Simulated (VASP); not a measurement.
# YSe in VASP: notebook, part 2 of 2

VASP 6.6.1.

### 4 Single point, r2SCAN

This run uses another cell than the first one, of 21.67 Å³/atom.

Contents of POSCAR:

```
YSe
1.0
    0.0000000000      2.7564500000      2.8515000000
    2.7564500000      0.0000000000      2.8515000000
    2.7564500000      2.7564500000      0.0000000000
Y Se
1 1
Direct
    0.5000000000      0.5000000000      0.5000000000
    0.0000000000      0.0000000000      0.0000000000
```

Contents of INCAR.step1:

```
PREC     = Accurate       # precision mode
ENCUT    = 520            # plane-wave cutoff, eV
ISMEAR   = -1             # smearing method
SIGMA    = 0.1            # smearing width, eV
LREAL    = False          # projectors in reciprocal space
LASPH    = True           # aspherical terms in the spheres
NELM     = 80             # most SCF steps
NBANDS   = 16             # bands
GGA      = PE             # functional
ALGO     = Normal         # electronic algorithm
EDIFF    = 1E-4           # SCF threshold, eV
LWAVE    = True           # write WAVECAR
LCHARG   = False          # write CHGCAR
```

Contents of INCAR.step2:

```
PREC     = Accurate       # precision mode
ENCUT    = 520            # plane-wave cutoff, eV
EDIFF    = 1E-7           # SCF threshold, eV
ISMEAR   = -1             # smearing method
SIGMA    = 0.1            # smearing width, eV
LREAL    = False          # projectors in reciprocal space
LASPH    = True           # aspherical terms in the spheres
NELM     = 80             # most SCF steps
ALGO     = Normal         # electronic algorithm
ISIF     = 2              # what is computed and relaxed
LWAVE    = False          # write WAVECAR
LCHARG   = False          # write CHGCAR
METAGGA  = R2SCAN         # meta-GGA
LMIXTAU  = True         
NBANDS   = 16             # bands
ISTART   = 1
```

Contents of KPOINTS:

```
regular mesh
0
Gamma
  11 11 11
```

Potentials or basis: VASP PAW PBE potentials, release 64 (Y_sv, Se).

The run is started by

```
$ cat potpaw_PBE.64/Y_sv/POTCAR potpaw_PBE.64/Se/POTCAR > POTCAR
$ cp INCAR.step1 INCAR
$ mpirun -np 1 vasp_std > vasp.out
$ cp INCAR.step2 INCAR
$ mpirun -np 1 vasp_std > vasp.out
```

OUTCAR:

```text
PREC = Accurate
   ENCUT = 520
   EDIFF = 1E-7
   ISMEAR = -1
   LREAL = False
   LASPH = True
   NELM = 80
   ISIF = 2
   METAGGA = R2SCAN
   ISTART = 1

 ion  position               nearest neighbor table
   1  0.500  0.500  0.500-   2 2.76   2 2.76   2 2.76   2 2.76   2 2.85   2 2.85
   2  0.000  0.000  0.000-   1 2.76   1 2.76   1 2.76   1 2.76   1 2.85   1 2.85

  LATTYP: Found a body centered tetragonal cell.
 ALAT       =     3.8982089740
 C/A-ratio  =     1.4629795473

  Lattice vectors:

 A1 = (  -2.7564500000,   0.0000000000,   2.8515000000)
 A2 = (   2.7564500000,   0.0000000000,   2.8515000000)
 A3 = (   0.0000000000,   2.7564500000,  -2.8515000000)

Analysis of symmetry for initial positions (statically):
=====================================================================
 Subroutine PRICEL returns:
 Original cell was already a primitive cell.

 Routine SETGRP: Setting up the symmetry group for a
 body centered tetragonal supercell.

 Subroutine GETGRP returns: Found 16 space group operations
 (whereof 16 operations were pure point group operations)
 out of a pool of 16 trial point group operations.

The static configuration has the point symmetry D_4h.

Analysis of symmetry for dynamics (positions and initial velocities):
=====================================================================
 Subroutine PRICEL returns:
 Original cell was already a primitive cell.

 Routine SETGRP: Setting up the symmetry group for a
 body centered tetragonal supercell.

 Subroutine GETGRP returns: Found 16 space group operations
 (whereof 16 operations were pure point group operations)
 out of a pool of 16 trial point group operations.

The dynamic configuration has the point symmetry D_4h.

 Subroutine INISYM returns: Found 16 space group operations
 (whereof 16 operations are pure point group operations),
 and found     1 'primitive' translations

----------------------------------------------------------------------------------------

                                     Primitive cell

  volume of cell :      43.3315

  direct lattice vectors                    reciprocal lattice vectors
     0.000000000  2.756450000  2.851500000    -0.181392733  0.181392733  0.175346309
     2.756450000  0.000000000  2.851500000     0.181392733 -0.181392733  0.175346309
     2.756450000  2.756450000  0.000000000     0.181392733  0.181392733 -0.175346309

  length of vectors
     3.965989013  3.965989013  3.898208974     0.310729747  0.310729747  0.310729747

  position of ions in fractional coordinates (direct lattice)
     0.500000000  0.500000000  0.500000000
     0.000000000  0.000000000  0.000000000

  ion indices of the primitive-cell ions
   primitive index   ion index
                 1           1
                 2           2

----------------------------------------------------------------------------------------

 KPOINTS: regular mesh

Automatic generation of k-mesh.
 Grid dimensions read from file:
 generate k-points for:   11   11   11

 Generating k-lattice:

  Cartesian coordinates                     Fractional coordinates (reciprocal lattice)
    -0.016490248  0.016490248  0.015940574     0.090909091  0.000000000  0.000000000
     0.016490248 -0.016490248  0.015940574     0.000000000  0.090909091  0.000000000
     0.016490248  0.016490248 -0.015940574     0.000000000  0.000000000  0.090909091

  Length of vectors
     0.028248159  0.028248159  0.028248159

  Shift w.r.t. Gamma in fractional coordinates (k-lattice)
     0.000000000  0.000000000  0.000000000

 Subroutine IBZKPT returns following result:
 ===========================================

 Found    126 irreducible k-points:

 Following reciprocal coordinates:
            Coordinates               Weight
  0.000000  0.000000  0.000000      1.000000
  0.090909  0.000000  0.000000      8.000000
  0.181818  0.000000  0.000000      8.000000
  0.272727 -0.000000  0.000000      8.000000
  0.363636  0.000000  0.000000      8.000000
  0.454545  0.000000  0.000000      8.000000
[... 16 lines left out ...]
 -0.272727  0.181818  0.000000      8.000000
 -0.181818  0.181818  0.000000      4.000000
 [... further k-points ...]
   k-points           NKPTS =    126   k-points in BZ     NKDIM =    126   number of bands    NBANDS=     16
   number of dos      NEDOS =    301   number of ions     NIONS =      2
   total plane-waves  NPLWV =  27000
   dimension x,y,z NGX =    30 NGY =   30 NGZ =   30
   dimension x,y,z NGXF=    60 NGYF=   60 NGZF=   60
   ions per type =               1   1
   NGX,Y,Z   is equivalent  to a cutoff of  12.58, 12.58, 12.79 a.u.
   NGXF,Y,Z  is equivalent  to a cutoff of  25.15, 25.15, 25.59 a.u.
 SYSTEM =  unknown system
   PREC   = accura    normal or accurate (medium, high low for compatibility)
   ISTART =      1    job   : 0-new  1-cont  2-samecut
   ICHARG =      0    charge: 1-file 2-atom 10-const
   ISPIN  =      1    spin polarized calculation?
   LNONCOLLINEAR =      F non collinear calculations
   LSORBIT =      F    spin-orbit coupling
   LASPH  =      T    aspherical Exc in radial PAW
   ENCUT  =  520.0 eV  38.22 Ry    6.18 a.u.   7.37  7.37  7.25*2*pi/ulx,y,z
   NELM   =     80;   NELMIN=  2; NELMDL=  0     # of ELM steps
   EDIFF  = 0.1E-06   stopping-criterion for ELM
   LREAL  =      F    real-space projection
   EDIFFG = 0.1E-05   stopping-criterion for IOM
   NSW    =      0    number of steps for IOM
   IBRION =     -1    ionic relax: 0-MD 1-quasi-New 2-CG
   NFREE  =      0    steps in history (QN), initial steepest desc. (CG)
   ISIF   =      2    stress and relaxation
   ISYM   =      2    0-nonsym 1-usesym 2-fastsym
   POTIM  = 0.5000    time-step for ionic-motion
   TEBEG  =    0.0;   TEEND  =   0.0 temperature during run
   PSTRESS=    0.0 pullay stress
   NELECT =      17.0000    total number of electrons
   NUPDOWN=      -1.0000    fix difference up-down
   EMIN   =  10.00;   EMAX   =-10.00  energy-range for DOS
   EFERMI =   0.00;   METHOD = LEGACY
   ISMEAR =    -1;   SIGMA  =   0.10  broadening in eV -4-tet -1-fermi 0-gaus
   EFERMI_NEDOS =   21; number of points for ismear=-14 and -15
   IALGO  =     38    algorithm
   IMIX   =      4    mixing-type and parameters
     AMIX     =   0.40;   BMIX     =  1.00
     AMIX_MAG =   1.60;   BMIX_MAG =  1.00
  volume/ion in A,a.u.               =      21.67       146.21
  Fermi-wavevector in a.u.,A,eV,Ry     =   1.198459  2.264760 19.542110  1.436305
  Thomas-Fermi vector in A             =   2.334348
   LORBIT       =      0    0 simple, 1 ext, 2 COOP (PROOUT), +10 PAW based schemes
   METAGGA = R2SCAN    functional components
   LHFCALC =     F    Hartree Fock is set to
   AEXX    =    0.0000 exact exchange contribution
   IVDW    =     0    specifies the selected vdW correction
   LEPSILON=     F    determine dielectric tensor
   LRPA    =     F    only Hartree local field effects (RPA)
 non-spin polarized calculation
  energy-cutoff  :      520.00
  volume of cell :       43.33
 maximum number of plane-waves:      1187
 NGX is ok and might be reduce to    30
   NGX = 15   NGY = 15   NGZ = 15

 number of electron      16.9999998 magnetization

 Free energy of the ion-electron system (eV)
  ---------------------------------------------------
  ext. energy  EPLUGINS =         0.00000000
  ---------------------------------------------------
  free energy    TOTEN  =       -38.48374151 eV

  energy without entropy =      -38.45350330  energy(sigma->0) =      -38.46862240

 E-fermi :   6.8657     XC(G=0): -11.1240

 val. band max:        6.8625288557   @ k =  -0.3636   0.3636   0.0909
 cond. band min:       6.8798392696   @ k =   0.0909   0.0000   0.0000
 fundamental gap:      0.0173104139
 Fermi energy:         6.8656983018

 k-point     1 :       0.0000    0.0000    0.0000
  band No.  band energies     occupation
      1     -38.2406      2.00000
      2     -17.5740      2.00000
      3     -17.5740      2.00000
      4     -17.5637      2.00000
      5      -9.4657      2.00000
      6       3.3439      2.00000
[... 8 lines left out ...]
     15      13.4999      0.00000
     16      19.7562      0.00000
[... 419 lines left out ...]
 k-point    24 :      -0.1818    0.1818    0.0000
  band No.  band energies     occupation
      1     -38.2223      2.00000
      2     -17.8363      2.00000
      3     -17.6313      2.00000
      4     -17.5704      2.00000
      5      -8.6184      2.00000
      6       0.4724      2.00000
[... 8 lines left out ...]
     15      15.0440      0.00000
     16      15.6852      0.00000

 [... further k-points ...]

------------------------ aborting loop because EDIFF is reached ----------------------------------------

  FORCE on cell =-STRESS in cart. coord.  units (eV):
  Direction    XX          YY          ZZ          XY          YZ          ZX
  --------------------------------------------------------------------------------------
  -------------------------------------------------------------------------------------
  Total        3.6595284      3.6595284      1.2255659      0.0000000      0.0000000      0.0000000
  in kB      135.3106842    135.3106842     45.3151714      0.0000000      0.0000000      0.0000000
  external PRESSURE =     105.3121799 kB  Pullay stress =       0.0000000 kB

 VOLUME and BASIS-vectors are now :
 -----------------------------------------------------------------------------
  energy-cutoff  :      520.00
  volume of cell :       43.33
      direct lattice vectors                 reciprocal lattice vectors
     0.000000000  2.756450000  2.851500000    -0.181392733  0.181392733  0.175346309
     2.756450000  0.000000000  2.851500000     0.181392733 -0.181392733  0.175346309
     2.756450000  2.756450000  0.000000000     0.181392733  0.181392733 -0.175346309

 POSITION                                       TOTAL-FORCE (eV/Angst)
 -----------------------------------------------------------------------------------
      2.75645      2.75645      2.85150         0.000000      0.000000      0.000000
      0.00000      0.00000      0.00000         0.000000      0.000000      0.000000
 -----------------------------------------------------------------------------------
    total drift:                                0.000000     -0.000000      0.000000

  FREE ENERGIE OF THE ION-ELECTRON SYSTEM (eV)
  ---------------------------------------------------
  free  energy   TOTEN  =       -38.4837415107 eV

  energy  without entropy=      -38.4535032959  energy(sigma->0) =      -38.46862240
```

Wall time 5 min (1 thread of Intel Xeon 6975P-C (Granite Rapids), shared host); peak memory 0.25 GiB.

Results:

* Free energy: -38.4837 eV
* Pressure: 10.5 GPa
* Band gap on the k mesh: zero (an odd number of electrons rules out a gap without spin polarisation)

Stress tensor (GPa, compression positive):
```
13.53  0.00  0.00
 0.00 13.53  0.00
 0.00  0.00  4.53
```

Caveat: the stress differs along the axes, from 5 to 14 GPa; the PAW data sets were made with another functional, which shifts forces and pressure a little; an odd number of electrons without spin polarisation forces a metal; a magnetic or distorted state may lie lower.

### 5 Overview

```csv
cell,gap on the mesh (eV),pressure (GPa)
"a = 4.033 Å, angles 60.0°, 2 atoms",none,2.7
"a = 3.933, b = 3.933, c = 3.831 Å, angles 60.9, 60.9, 58.3°, 2 atoms",none,15.7
"a = 3.966, b = 3.966, c = 3.898 Å, angles 60.6, 60.6, 58.9°, 2 atoms",none,10.5
```

Alike in all rows: task single point; level r2SCAN; potentials or basis VASP PAW PBE potentials, release 64 (Y_sv, Se); no spin polarisation; k mesh 11 × 11 × 11; cutoff (eV) 520; smearing fermi-dirac 0.1 eV.

Caveats: the PAW data sets were made with another functional, which shifts forces and pressure a little; an odd number of electrons without spin polarisation forces a metal; a magnetic or distorted state may lie lower; the stress differs along the axes, from 5 to 21 GPa (at least some runs); the stress differs along the axes, from 5 to 14 GPa (at least some runs).

Absolute energies hang on the potentials; compare differences alone.

The gap in the log of VASP goes by the Fermi energy; the results here count the filled bands.